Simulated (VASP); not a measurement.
# LiPb (R-3m) in VASP: single point with r2SCAN

Aim: the single point of LiPb with r2SCAN.

Everything below comes from runs of VASP 6.6.1. Logs are shortened: lines on timing, memory, paths and dates and some standing lists are left out, and cuts for length are marked.

## (1) The cell of the first run

The structure is trigonal, space group R-3m (No. 166). Conventional cell: a = 5.137 Å, b = 5.137 Å, c = 6.374 Å, α = 90.00°, β = 90.00°, γ = 120.00°. Within 4.1 Å of Li (site symmetry -3m) lie 8 Pb at 3.15 to 3.19 Å and 6 Li at 3.65 Å. Within 4.1 Å of Pb (site symmetry -3m) lie 8 Li at 3.15 to 3.19 Å and 6 Pb at 3.65 Å.

## (2) Single point, r2SCAN (strain +0.030 along x and y, +0.030 along z)

POSCAR

```
LiPb
1.0
    2.5683052924      1.4828117519      2.1245501000
   -2.5683052924      1.4828117519      2.1245501000
    0.0000000000     -2.9656235039      2.1245501000
Li Pb
1 1
Direct
    0.5000000000      0.5000000000      0.5000000000
    0.0000000000      0.0000000000      0.0000000000
```

INCAR.step1

```
PREC = Accurate ; ENCUT = 520
ISMEAR = 0 ; SIGMA = 0.15
LREAL = False ; LASPH = True
NELM = 100 ; NBANDS = 16
GGA = PE ; ALGO = Normal
EDIFF = 1E-4 ; LWAVE = True
LCHARG = False
```

INCAR.step2

```
PREC = Accurate ; ENCUT = 520
EDIFF = 1E-6 ; ISMEAR = 0
SIGMA = 0.15 ; LREAL = False
LASPH = True ; NELM = 100
ALGO = Normal ; ISIF = 2
LWAVE = False ; LCHARG = True
METAGGA = R2SCAN ; LMIXTAU = True
LELF = True ; LVHAR = True
NBANDS = 16 ; ISTART = 1
```

KPOINTS

```
regular mesh
0
Gamma
  12 12 12
```

Potentials or basis: VASP PAW PBE potentials, release 64 (Li_sv, Pb_d).

Started as:

```sh
> cat potpaw_PBE.64/Li_sv/POTCAR potpaw_PBE.64/Pb_d/POTCAR > POTCAR
> cp INCAR.step1 INCAR
> mpirun -np 1 vasp_std > vasp.out
> cp INCAR.step2 INCAR
> mpirun -np 1 vasp_std > vasp.out
```

OUTCAR:

```text
PREC = Accurate
   ENCUT = 520
   EDIFF = 1E-6
   ISMEAR = 0
   LREAL = False
   LASPH = True
   NELM = 100
   ISIF = 2
   METAGGA = R2SCAN
   ISTART = 1

 ion  position               nearest neighbor table
   1  0.500  0.500  0.500-   2 3.15   2 3.15   2 3.15   2 3.15   2 3.15   2 3.15   2 3.19   2 3.19

   2  0.000  0.000  0.000-   1 3.15   1 3.15   1 3.15   1 3.15   1 3.15   1 3.15   1 3.19   1 3.19

  LATTYP: Found a trigonal (rhomboedric) cell.
 ALAT       =     3.6481003130
 COS(alpha) =     0.0087350608

  Lattice vectors:

 A1 = (   2.5683052924,   1.4828117519,   2.1245501000)
 A2 = (  -2.5683052924,   1.4828117519,   2.1245501000)
 A3 = (   0.0000000000,  -2.9656235039,   2.1245501000)

Analysis of symmetry for initial positions (statically):
=====================================================================
 Subroutine PRICEL returns:
 Original cell was already a primitive cell.

 Routine SETGRP: Setting up the symmetry group for a
 trigonal (rhombohedral) supercell.

 Subroutine GETGRP returns: Found 12 space group operations
 (whereof 12 operations were pure point group operations)
 out of a pool of 12 trial point group operations.

The static configuration has the point symmetry D_3d.

Analysis of symmetry for dynamics (positions and initial velocities):
=====================================================================
 Subroutine PRICEL returns:
 Original cell was already a primitive cell.

 Routine SETGRP: Setting up the symmetry group for a
 trigonal (rhombohedral) supercell.

 Subroutine GETGRP returns: Found 12 space group operations
 (whereof 12 operations were pure point group operations)
 out of a pool of 12 trial point group operations.

The dynamic configuration has the point symmetry D_3d.

 Subroutine INISYM returns: Found 12 space group operations
 (whereof 12 operations are pure point group operations),
 and found     1 'primitive' translations

----------------------------------------------------------------------------------------

                                     Primitive cell

  volume of cell :      48.5457

  direct lattice vectors                    reciprocal lattice vectors
     2.568305292  1.482811752  2.124550100     0.194680906  0.112399073  0.156895963
    -2.568305292  1.482811752  2.124550100    -0.194680906  0.112399073  0.156895963
     0.000000000 -2.965623504  2.124550100     0.000000000 -0.224798146  0.156895963

[... 82 lines left out ...]
   NELM   =    100;   NELMIN=  2; NELMDL=  0     # of ELM steps
   EDIFF  = 0.1E-05   stopping-criterion for ELM
   LREAL  =      F    real-space projection
   EDIFFG = 0.1E-04   stopping-criterion for IOM
   NSW    =      0    number of steps for IOM
   IBRION =     -1    ionic relax: 0-MD 1-quasi-New 2-CG
   NFREE  =      0    steps in history (QN), initial steepest desc. (CG)
   ISIF   =      2    stress and relaxation
   ISYM   =      2    0-nonsym 1-usesym 2-fastsym
   POTIM  = 0.5000    time-step for ionic-motion
   TEBEG  =    0.0;   TEEND  =   0.0 temperature during run
   PSTRESS=    0.0 pullay stress
   NELECT =      17.0000    total number of electrons
   NUPDOWN=      -1.0000    fix difference up-down
   EMIN   =  10.00;   EMAX   =-10.00  energy-range for DOS
   EFERMI =   0.00;   METHOD = LEGACY
   ISMEAR =     0;   SIGMA  =   0.15  broadening in eV -4-tet -1-fermi 0-gaus
   EFERMI_NEDOS =   21; number of points for ismear=-14 and -15
   IALGO  =     38    algorithm
   IMIX   =      4    mixing-type and parameters
     AMIX     =   0.40;   BMIX     =  1.00
     AMIX_MAG =   1.60;   BMIX_MAG =  1.00
  volume/ion in A,a.u.               =      24.27       163.80
  Fermi-wavevector in a.u.,A,eV,Ry     =   1.153916  2.180585 18.116457  1.331522
  Thomas-Fermi vector in A             =   2.290556
   LORBIT       =      0    0 simple, 1 ext, 2 COOP (PROOUT), +10 PAW based schemes
   METAGGA = R2SCAN    functional components
   LHFCALC =     F    Hartree Fock is set to
   AEXX    =    0.0000 exact exchange contribution
   IVDW    =     0    specifies the selected vdW correction
   LEPSILON=     F    determine dielectric tensor
   LRPA    =     F    only Hartree local field effects (RPA)
 non-spin polarized calculation
 Gauss-broadening in eV      SIGMA  =   0.15
  energy-cutoff  :      520.00
  volume of cell :       48.55
 maximum number of plane-waves:      1343
   NGX = 13   NGY = 13   NGZ = 13

 number of electron      16.9999984 magnetization

 Free energy of the ion-electron system (eV)
  ---------------------------------------------------
  ext. energy  EPLUGINS =         0.00000000
  ---------------------------------------------------
  free energy    TOTEN  =       -59.28554759 eV

  energy without entropy =      -59.27632988  energy(sigma->0) =      -59.28093874

 E-fermi :   4.7327     XC(G=0):  -9.7707

 val. band max:        4.7204868763   @ k =   0.5000   0.2500  -0.0000
 cond. band min:       4.7404358583   @ k =  -0.2500   0.3333   0.2500
 fundamental gap:      0.0199489820
 Fermi energy:         4.7327287771

 k-point     1 :       0.0000    0.0000    0.0000
  band No.  band energies     occupation
      1     -43.8498      2.00000
      2     -12.6787      2.00000
      3     -12.6787      2.00000
      4     -12.4806      2.00000
      5     -12.4806      2.00000
      6     -12.4795      2.00000
[... 433 lines left out ...]
      3     -12.5602      2.00000
      4     -12.5378      2.00000
      5     -12.4907      2.00000
      6     -12.4866      2.00000
[... 8 lines left out ...]
     15      15.7563      0.00000
     16      16.9990      0.00000

 [... further k-points ...]

------------------------ aborting loop because EDIFF is reached ----------------------------------------

  FORCE on cell =-STRESS in cart. coord.  units (eV):
  Direction    XX          YY          ZZ          XY          YZ          ZX
  --------------------------------------------------------------------------------------
  -------------------------------------------------------------------------------------
  Total       -0.7697637     -0.7697637     -0.8992255      0.0000000      0.0000000      0.0000000
  in kB      -25.4048783    -25.4048783    -29.6775679      0.0000000      0.0000000      0.0000000
  external PRESSURE =     -26.8291082 kB  Pullay stress =       0.0000000 kB

 VOLUME and BASIS-vectors are now :
 -----------------------------------------------------------------------------
  energy-cutoff  :      520.00
  volume of cell :       48.55
      direct lattice vectors                 reciprocal lattice vectors
     2.568305292  1.482811752  2.124550100     0.194680906  0.112399073  0.156895963
    -2.568305292  1.482811752  2.124550100    -0.194680906  0.112399073  0.156895963
     0.000000000 -2.965623504  2.124550100     0.000000000 -0.224798146  0.156895963

 POSITION                                       TOTAL-FORCE (eV/Angst)
 -----------------------------------------------------------------------------------
      0.00000     -0.00000      3.18683        -0.000000      0.000000      0.000000
      0.00000      0.00000      0.00000         0.000000     -0.000000     -0.000000
 -----------------------------------------------------------------------------------
    total drift:                               -0.000000     -0.000000      0.000000

  FREE ENERGIE OF THE ION-ELECTRON SYSTEM (eV)
  ---------------------------------------------------
  free  energy   TOTEN  =       -59.2855475863 eV

  energy  without entropy=      -59.2763298838  energy(sigma->0) =      -59.28093874
```

OUTCAR.step1:

```text
PREC = Accurate
   ENCUT = 520
   ISMEAR = 0
   LREAL = False
   LASPH = True
[... 679 lines left out ...]
      0.00000     -0.00000      3.18683        -0.000000      0.000000      0.000000
      0.00000      0.00000      0.00000         0.000000     -0.000000     -0.000000
 -----------------------------------------------------------------------------------
    total drift:                               -0.000000     -0.000000      0.000000

  FREE ENERGIE OF THE ION-ELECTRON SYSTEM (eV)
  ---------------------------------------------------
  free  energy   TOTEN  =        -6.0025870484 eV

  energy  without entropy=       -5.9921391810  energy(sigma->0) =       -5.99736311
```

OSZICAR.step1:

```text
N       E                     dE             d eps       ncg     rms          rms(c)
DAV:   1     0.133763635962E+03    0.13376E+03   -0.77217E+03  6056   0.111E+03
DAV:   2     0.346008014070E+01   -0.13030E+03   -0.12546E+03  6600   0.303E+02
DAV:   3    -0.578558571546E+01   -0.92457E+01   -0.91488E+01 11344   0.730E+01
DAV:   4    -0.603560488584E+01   -0.25002E+00   -0.24911E+00  7528   0.909E+00
DAV:   5    -0.604392097973E+01   -0.83161E-02   -0.83071E-02  9800   0.167E+00    0.103E+00
DAV:   6    -0.601025304954E+01    0.33668E-01   -0.44913E-02  7976   0.312E+00    0.516E-01
DAV:   7    -0.600308127349E+01    0.71718E-02   -0.16489E-02  8544   0.166E+00    0.159E-01
DAV:   8    -0.600258052277E+01    0.50075E-03   -0.11202E-03  8832   0.440E-01    0.162E-02
DAV:   9    -0.600258704837E+01   -0.65256E-05   -0.89910E-05  6352   0.882E-02
   1 F= -.60025870E+01 E0= -.59973631E+01  d E =-.104479E-01
```

Wall time 5 min (1 thread of Intel Xeon Platinum 8375C at 2.90GHz (Ice Lake), shared host); peak memory 0.27 GiB.

What came out:

| Quantity | Value |
| --- | --- |
| Free energy | -59.2855 eV |
| Band gap on the k mesh | zero (an odd number of electrons rules out a gap without spin polarisation) |

Caveat: the cell differs from its parent crystal (strain +0.030 along x and y, +0.030 along z); the cutoff is under 1.25 times the usual one of these potentials, so pressure, stress and relaxed cells hold a basis-set (Pulay) error; the PAW data sets were made with another functional, which shifts forces and pressure a little; spin-orbit coupling is left out, which moves the levels of the heavy elements.
